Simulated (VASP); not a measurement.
Sc3InB, 5 atoms in the cell. The structure is cubic, space group Pm-3m (No. 221). The conventional cell has a = 4.560 Å, b = 4.560 Å, c = 4.560 Å, α = 90.00°, β = 90.00°, γ = 90.00°. Around Sc (site symmetry 4/mmm) lie 2 B at 2.28 Å. Around In (site symmetry m-3m) lie 12 Sc at 3.22 Å. B (site symmetry m-3m) has 6 Sc at 2.28 Å as nearest neighbours. 

- Program: VASP 6.6.1
- Task: single point
- Functional: PBE
- Potentials or basis: VASP PAW PBE potentials, release 64 (Sc_sv, In_d, B)
- Cutoff: 520 eV
- k mesh: 6 × 6 × 6
- Occupations: fermi-dirac, width 0.03 eV
- Spin: no spin polarisation
- Dipole correction: no
- Further INCAR settings: ALGO = Normal; EDIFF = 1e-06; NBANDS = 32

Potentials or basis: VASP PAW PBE potentials, release 64 (Sc_sv, In_d, B).

Command:

```console
$ cat potpaw_PBE.64/Sc_sv/POTCAR potpaw_PBE.64/In_d/POTCAR potpaw_PBE.64/B/POTCAR > POTCAR
$ mpirun -np 1 vasp_std > vasp.out
```

Hardware: 1 thread of Intel(R) Xeon(R) Platinum 8488C (Sapphire Rapids), on a shared host.

Problem. Estimate the wall time of this run.

Solution. Run time: 51 s on 1 thread of Intel(R) Xeon(R) Platinum 8488C (Sapphire Rapids), with other jobs on the host, peak memory 0.23 GiB. Counts: scf iterations 13, k points 20.
